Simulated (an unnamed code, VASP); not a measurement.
**Si57O97 (amorphous SiO1.7): VASP beside the unnamed code**

One calculation is typed for both programs; each brings its own data sets. How far apart do they land? Of the first pair: The structure shown is the start of the unnamed-code relaxation below; VASP solves that cell, so the two are compared at the walk's first step.

Main program and level: unnamed code; plane waves, with VASP 6.6.1 beside it; PBE.

**1. The structure**

The cell holds 154 atoms: 57 Si and 97 O. Its edges and angles: a = 13.391 Å, b = 13.516 Å, c = 13.221 Å, α = 89.1°, β = 90.3°, γ = 89.2°. As first built, before any earlier steps moved the atoms or strained the cell (in the runner's words): 154 atoms (57 Si, 97 O) placed at random at 2.22 g/cm^3, melted at 5000 K for 10 ps at fixed volume with the Tersoff Si-O potential (Munetoh et al., Comput. Mater. Sci. 39, 334 (2007)). Quenched from 5000 K to 100 K at 30 K/ps and fixed volume, held 5 ps.

**2. The unnamed code: relaxation, PBE**

The unnamed code runs on its PAW soft_1 files.

The two programs are compared at the cell with which this relaxation starts, whose forces are those of its first step.

input.yaml

```yaml
crystal:
  lattice:
    - [13.39047, 0.08836, -0.03631]
    - [0.08836, 13.51495, 0.1029]
    - [-0.03631, 0.1029, 13.22046]
  atoms:
    - { symbol: Si, position: [0.1822, 0.22914, 0.9151] }
    - { symbol: Si, position: [0.88878, 0.22939, 0.75231] }
    - { symbol: Si, position: [0.75203, 0.01368, 0.1485] }
    - { symbol: Si, position: [0.93575, 0.59332, 0.52899] }
    - { symbol: Si, position: [0.54348, 0.16863, 0.62175] }
    - { symbol: Si, position: [0.02973, 0.16712, 0.09259] }
    - { symbol: Si, position: [0.21237, 0.53366, 0.16993] }
    - { symbol: Si, position: [0.31897, 0.08794, 0.07487] }
    - { symbol: Si, position: [0.74736, 0.90557, 0.35756] }
    - { symbol: Si, position: [0.32864, 0.41946, 0.86575] }
    - { symbol: Si, position: [0.74151, 0.07176, 0.52556] }
    - { symbol: Si, position: [0.0799, 0.60838, 0.34808] }
    - { symbol: Si, position: [0.48067, 0.37459, 0.28404] }
    - { symbol: Si, position: [0.56439, 0.40607, 0.82404] }
    - { symbol: Si, position: [0.64912, 0.32835, 0.128] }
    - { symbol: Si, position: [0.3643, 0.9063, 0.83876] }
    - { symbol: Si, position: [0.50046, 0.96884, 0.29458] }
    - { symbol: Si, position: [0.04804, 0.35483, 0.86909] }
    - { symbol: Si, position: [0.73749, 0.07806, 0.83737] }
    - { symbol: Si, position: [0.92933, 0.14755, 0.41811] }
    - { symbol: Si, position: [0.01873, 0.63724, 0.12626] }
    - { symbol: Si, position: [0.57838, 0.59918, 0.71871] }
    - { symbol: Si, position: [0.93999, 0.38068, 0.57362] }
    - { symbol: Si, position: [0.279, 0.9122, 0.07007] }
    - { symbol: Si, position: [0.08815, 0.13035, 0.70868] }
    - { symbol: Si, position: [0.52472, 0.06057, 0.86546] }
    - { symbol: Si, position: [0.39444, 0.40016, 0.6432] }
    - { symbol: Si, position: [0.22729, 0.53475, 0.49015] }
    - { symbol: Si, position: [0.84841, 0.21674, 0.21169] }
    - { symbol: Si, position: [0.40997, 0.6703, 0.561] }
[... 118 atom lines left out ...]
    - { symbol: O, position: [0.42398, 0.87624, 0.33258] }
    - { symbol: O, position: [0.38441, 0.68106, 0.30417] }
    - { symbol: O, position: [0.15917, 0.15021, 0.80982] }
    - { symbol: O, position: [0.86553, 0.85814, 0.38026] }
    - { symbol: O, position: [0.05668, 0.3395, 0.55193] }
    - { symbol: O, position: [0.77124, 0.803, 0.59397] }
kpoints:
  mp_grid: { grid: [1, 1, 1] }
hamiltonian:
  xc: pbe
  pseudopotentials: { kind: paw, paw: { folder: soft_1 } }
scf:
  occupations: { method: gaussian, width: 0.025 }
output:
  forces: true
  eigenvalues: true
  stress: true
relax:
  f_tol: 0.05
  max_steps: 70
```

On the command line:

```console
$ dft run input.yaml --threads 4 --pin off --max-ram 15872MiB --backend cpu --events-out ev --progress --plain --runs-dir out
```

Numbers of over 12 decimals in the logs are rounded to 6 here.

Output:

```text
Warning: output.stress: scf.convergence.dr2_threshold = 1e-7 eV (the SCF's general default) is looser than the 1.08e-8 eV advised for a printed stress (1e-10 eV for each atom of the cell: 154, of which 108 are counted). What an SCF threshold leaves in a stress goes as its square root, and in the free energy as the threshold itself, and one threshold admits the most on a small cell: [figures from the program's tests c [...]
Engine: dft, aarch64-unknown-linux-gnu
Pseudopotentials: kind: paw
Pseudopotential: Si, paw, valence charge 4, recommended cutoff 420 eV (normal), soft_1/Si.paw
Pseudopotential: O, paw, valence charge 6, recommended cutoff 420 eV (normal), soft_1/O.paw
Functional definition: PBE
  parameter kappa = 0.804
  parameter beta = 0.066725
  exchange = pbe_x(kappa = kappa, mu = beta*pi^2/3)
  correlation = pbe_c(beta = beta)
Crystal: 154 atoms, lattice volume = 2392.263 Å³
Basis set: ecut = 420 eV, 46789 PW (Γ), exchange–correlation on 180×192×180 points (8 copies of the dense FFT grid, shifted against one another)
Bands: 559, of which v1, the nominal top of the filled ones, is band 405 counted from 1 (404 counted from 0)
Symmetry: 1 space group operations
Space group: P1 (ITA 1), of the structure as read, at distance tolerance 1.3e-4 Å
k-points: 1
Non-local potential: Si, projectors of the file, l = 0: 2, l = 1: 2, l = 2: 1
Non-local potential: O, projectors of the file, l = 0: 2, l = 1: 2, l = 2: 1
PAW form: soft (Blöchl's): semilocal exchange-correlation on the pseudo side does not see the compensation charge
PAW one-centre angular grid: Si, 110 points (default); XC on 64 Gauss nodes
PAW one-centre angular grid: O, 110 points (default); XC on 64 Gauss nodes
Initial density: superposition of atomic densities (chi_scale 0.1, normalization cell, long waves kept (reshape's long-wave potential 0.72 eV rms))
Initial wavefunctions: pseudopotential atomic-orbital guess
Functional: x = pbe(κ = 0.804, μ = 0.219515), c = pbe(β = 0.066725)
SCF iter   1: F=—  HF=-91471.015349 eV  |F-HF|=—  |Δ(HF+E_count)|=         —  Δρ=1.02e-1  dr2=2.50e2  ethr=3.10e-3  ⟨swp⟩=6.0  Hψ=2522  notcnv=0  defer=91
preconditioner: auto → Resta (q_TF=auto, 2.278 Å⁻¹)  ε∞=2.9  [insulator: Δε(μ)=1.778 eV  Ē_g=15.706 eV  σ=0.025 eV  W_gap=1.00  n_scr=462 (ndim 8)  ℏωp=21.6 eV  f_vac=0.120  D(μ)=0.00/eV (n_scr^D=0)  ε∞_Penn≈2.9]
SCF iter   2: F=—  HF=-91408.338148 eV  |F-HF|=—  |Δ(HF+E_count)|=    6.27e1  Δρ=4.02e-2  dr2=2.29e1  ethr=3.10e-3  ⟨swp⟩=4.0  Hψ=1368  notcnv=0  defer=148
SCF iter   3: F=—  HF=-91405.070214 eV  |F-HF|=—  |Δ(HF+E_count)|=    3.27e0  Δρ=1.85e-2  dr2=6.75e0  ethr=2.82e-3  ⟨swp⟩=3.0  Hψ=666  notcnv=0  defer=149
SCF iter   4: F=—  HF=-91404.741448 eV  |F-HF|=—  |Δ(HF+E_count)|=   3.29e-1  Δρ=7.74e-3  dr2=1.20e0  ethr=8.33e-4  ⟨swp⟩=4.0  Hψ=980  notcnv=0  defer=146
SCF iter   5: F=—  HF=-91404.551857 eV  |F-HF|=—  |Δ(HF+E_count)|=   1.90e-1  Δρ=1.85e-3  dr2=9.84e-2  ethr=1.49e-4  ⟨swp⟩=3.0  Hψ=1012  notcnv=0  defer=146
SCF iter   6: F=—  HF=-91404.598754 eV  |F-HF|=—  |Δ(HF+E_count)|=   4.69e-2  Δρ=1.16e-3  dr2=3.31e-2  ethr=1.21e-5  ⟨swp⟩=3.0  Hψ=748  notcnv=0  defer=146
SCF iter   7: F=—  HF=-91404.600206 eV  |F-HF|=—  |Δ(HF+E_count)|=   1.45e-3  Δρ=2.88e-4  dr2=3.22e-3  ethr=4.08e-6  ⟨swp⟩=2.0  Hψ=895  notcnv=0  defer=146
SCF iter   8: F=—  HF=-91404.602210 eV  |F-HF|=—  |Δ(HF+E_count)|=   2.00e-3  Δρ=1.65e-4  dr2=6.69e-4  ethr=3.97e-7  ⟨swp⟩=2.0  Hψ=749  notcnv=0  defer=146
SCF iter   9: F=—  HF=-91404.602227 eV  |F-HF|=—  |Δ(HF+E_count)|=   1.74e-5  Δρ=6.75e-5  dr2=1.13e-4  ethr=8.26e-8  ⟨swp⟩=3.0  Hψ=742  notcnv=0  defer=146
SCF iter  10: F=-91404.602223 eV  HF=-91404.602227 eV  |F-HF|=3.97e-6  |Δ(HF+E_count)|=   5.02e-8  Δρ=2.21e-5  dr2=1.43e-5  ethr=7.72e-9  ⟨swp⟩=17.0  Hψ=4240  notcnv=0
SCF 1 converged in 10 iterations: F = -91404.602223 eV  dr2 = 1.43e-5
  greatest PAW one-centre occupation: 0.869 electrons in one spin orbital (limit 2), on the O atom at site 126 (counted from 0), in its partial waves of l = 0
[...]
- { symbol: Si, position: [0.830293, 0.889091, 0.659009] }
    - { symbol: Si, position: [0.256851, 0.359233, 0.314726] }
    - { symbol: Si, position: [0.202176, 0.933204, 0.410632] }
    - { symbol: Si, position: [0.345857, 0.802956, 0.277423] }
    - { symbol: Si, position: [0.971716, 0.923442, 0.352513] }
    - { symbol: Si, position: [0.907668, 0.481309, 0.999011] }
    - { symbol: Si, position: [0.158364, 0.511016, 0.723551] }
    - { symbol: Si, position: [0.103496, 0.223997, 0.557029] }
    - { symbol: Si, position: [0.479489, 0.604779, 0.331642] }
    - { symbol: Si, position: [0.616910, 0.206900, 0.916512] }
    - { symbol: O, position: [0.978801, 0.766155, 0.780075] }
    - { symbol: O, position: [0.981151, 0.571883, 0.419834] }
    - { symbol: O, position: [0.492026, 0.739667, 0.492535] }
    - { symbol: O, position: [0.077237, 0.431745, 0.763733] }
    - { symbol: O, position: [0.263523, 0.146393, 0.977185] }
    - { symbol: O, position: [0.599074, 0.297391, 0.827947] }
    - { symbol: O, position: [0.867491, 0.384980, 0.473641] }
    - { symbol: O, position: [0.403105, 0.672333, 0.959069] }
    - { symbol: O, position: [0.034596, 0.750057, 0.094826] }
    - { symbol: O, position: [0.935099, 0.233877, 0.130981] }
    - { symbol: O, position: [0.259347, 0.494225, 0.792628] }
    - { symbol: O, position: [0.948400, 0.039042, 0.361299] }
    - { symbol: O, position: [0.675334, 0.445206, 0.096275] }
    - { symbol: O, position: [0.317346, 0.572969, 0.122671] }
    - { symbol: O, position: [0.841164, 0.137028, 0.503432] }
    - { symbol: O, position: [0.942263, 0.299788, 0.842051] }
    - { symbol: O, position: [0.547048, 0.651525, 0.821841] }
    - { symbol: O, position: [0.441328, 0.813989, 0.829080] }
    - { symbol: O, position: [0.623842, 0.264398, 0.027224] }
    - { symbol: O, position: [0.028584, 0.886705, 0.251981] }
    - { symbol: O, position: [0.734333, 0.925962, 0.238322] }
    - { symbol: O, position: [0.125925, 0.819140, 0.638643] }
    - { symbol: O, position: [0.363042, 0.474548, 0.963666] }
    - { symbol: O, position: [0.186854, 0.498324, 0.603480] }
[...]
- { symbol: O, position: [0.733691, 0.00316813, 0.422618] }
    - { symbol: O, position: [0.818669, 0.623921, 0.520989] }
    - { symbol: O, position: [0.429539, 0.875938, 0.325341] }
    - { symbol: O, position: [0.385392, 0.686410, 0.303667] }
    - { symbol: O, position: [0.156007, 0.153195, 0.806432] }
    - { symbol: O, position: [0.869089, 0.863205, 0.376466] }
    - { symbol: O, position: [0.054258, 0.336580, 0.552597] }
    - { symbol: O, position: [0.773907, 0.797405, 0.602277] }
```

Run time: 6.4 min. Hardware: 4 threads of Arm Neoverse V2, shared host; peak memory 3.4 GiB.

**3. VASP: single point, PBE, start cell, pair 1**

The same cell, functional, mesh and smearing now go to VASP, with its own data sets.

Lines of VASP's logs that name or quote its potential files are left out.

INCAR

```
SYSTEM = Si57O97
PREC = Accurate
ENCUT = 520
EDIFF = 1E-06
NELM = 120
ISMEAR = 0
SIGMA = 0.025
LREAL = Auto
ALGO = Normal
GGA = PE
NBANDS = 512
LORBIT = 11
LWAVE = .FALSE.
LCHARG = .FALSE.
ISIF = 2
LASPH = .TRUE.
GGA_COMPAT = .FALSE.
EFERMI = MIDGAP
```

POSCAR

```
Si57O97
1.0
   13.3904700000      0.0883600000     -0.0363100000
    0.0883600000     13.5149500000      0.1029000000
   -0.0363100000      0.1029000000     13.2204600000
Si O
57 97
Direct
    0.1822027394      0.2291415670      0.9150995589
    0.8887774430      0.2293870903      0.7523087379
    0.7520335923      0.0136789237      0.1484970098
    0.9357537120      0.5933195069      0.5289925343
    0.5434817193      0.1686280884      0.6217470490
    0.0297297289      0.1671220070      0.0925900182
    0.2123686727      0.5336570950      0.1699334056
    0.3189692485      0.0879405120      0.0748712749
    0.7473573909      0.9055727341      0.3575634367
    0.3286420725      0.4194596239      0.8657467742
    0.7415081450      0.0717575909      0.5255596480
    0.0798987940      0.6083797976      0.3480815981
    0.4806712835      0.3745926117      0.2840375898
    0.5643894849      0.4060715482      0.8240415401
    0.6491209284      0.3283528804      0.1279972156
    0.3643019718      0.9063002125      0.8387582212
    0.5004595956      0.9688431811      0.2945795929
    0.0480419037      0.3548312015      0.8690871778
    0.7374877543      0.0780594809      0.8373722140
    0.9293283754      0.1475522574      0.4181065399
    0.0187280987      0.6372389899      0.1262594588
    0.5783779841      0.5991764309      0.7187076433
    0.9399887431      0.3806833764      0.5736229051
    0.2790000852      0.9121999927      0.0700705659
    0.0881533201      0.1303510191      0.7086809178
    0.5247219207      0.0605684386      0.8654630898
    0.3944369728      0.4001614445      0.6432034433
    0.2272920329      0.5347470685      0.4901514395
    0.8484119735      0.2167415860      0.2116872733
    0.4099663749      0.6702983145      0.5610025810
[... 118 atom lines left out ...]
    0.4239770142      0.8762381769      0.3325776635
    0.3844126233      0.6810631290      0.3041707041
    0.1591678208      0.1502118189      0.8098222443
    0.8655321433      0.8581380416      0.3802609794
    0.0566778022      0.3394980153      0.5519266066
    0.7712435662      0.8030021023      0.5939713851
```

KPOINTS

```
Automatic mesh
0
Gamma
1 1 1
0 0 0
```

PAW data sets: Si and O (PBE family, release 64).

On the command line:

```console
$ export OMP_NUM_THREADS=3
$ mpirun -np 1 vasp_gam
```

Output:

```text
[banner, memory and clock lines left out]
running    1 mpi-ranks, on    1 nodes
[...]
Offloading initialized ...    1 GPUs detected
[...]
LDA part: xc-table for (Slater+PW92), standard interpolation
 POSCAR, INCAR and KPOINTS ok, starting setup
[...]
entering main loop
       N       E                     dE             d eps       ncg     rms          rms(c)
DAV:   1     0.729585740267E+04    0.72959E+04   -0.46159E+05  1048   0.152E+03
DAV:   2    -0.562851265739E+03   -0.78587E+04   -0.75826E+04  1272   0.361E+02
DAV:   3    -0.128541444947E+04   -0.72256E+03   -0.71669E+03  1200   0.116E+02
DAV:   4    -0.130283481571E+04   -0.17420E+02   -0.17318E+02  1216   0.193E+01
[...]
DAV:  17    -0.115340650401E+04    0.24020E-04   -0.90944E-05  1336   0.301E-02    0.144E-02
DAV:  18    -0.115340650476E+04   -0.75901E-06   -0.75174E-05  1224   0.170E-02    0.122E-02
DAV:  19    -0.115340650474E+04    0.28907E-07   -0.68446E-06  1136   0.438E-03
   1 F= -.11534065E+04 E0= -.11534065E+04  d E =-.688429E-16
```

Parts of OUTCAR (step 3):

```text
  Total     -117.7802022   -110.8682211   -115.3462178     -0.7131502     -1.5429486      2.2345913
  in kB      -78.8812669    -74.2520864    -77.2511477     -0.4776201     -1.0333633      1.4965792
  external PRESSURE =     -76.7948337 kB  Pullay stress =       0.0000000 kB

  FREE ENERGIE OF THE ION-ELECTRON SYSTEM (eV)
  ---------------------------------------------------
  free  energy   TOTEN  =     -1153.4065047351 eV

  energy  without entropy=    -1153.4065047351  energy(sigma->0) =    -1153.40650474

[... 3 further parts left out ...]
[key lines of the parts left out:]
E-fermi :   3.5750
```

The run ends at a pressure of -7.68 GPa, with forces up to 1.0 eV/Å.

(Part 1 of 2 ends here.)

[Lines on the potential files, build, host, timing and source positions are cut from VASP's logs without a mark.]

[Logs are printed without paths, hosts, clocks, repeated set-up lines and the standing remarks that a program may print on its own settings, such as how far it seeks lower states.]

[Hosts, paths, dates, database ids (printed as entryN), source tags and the programs' standing remarks are cut or masked in the printed files.]

[VASP runs that did not converge can be left out without a line of their own.]
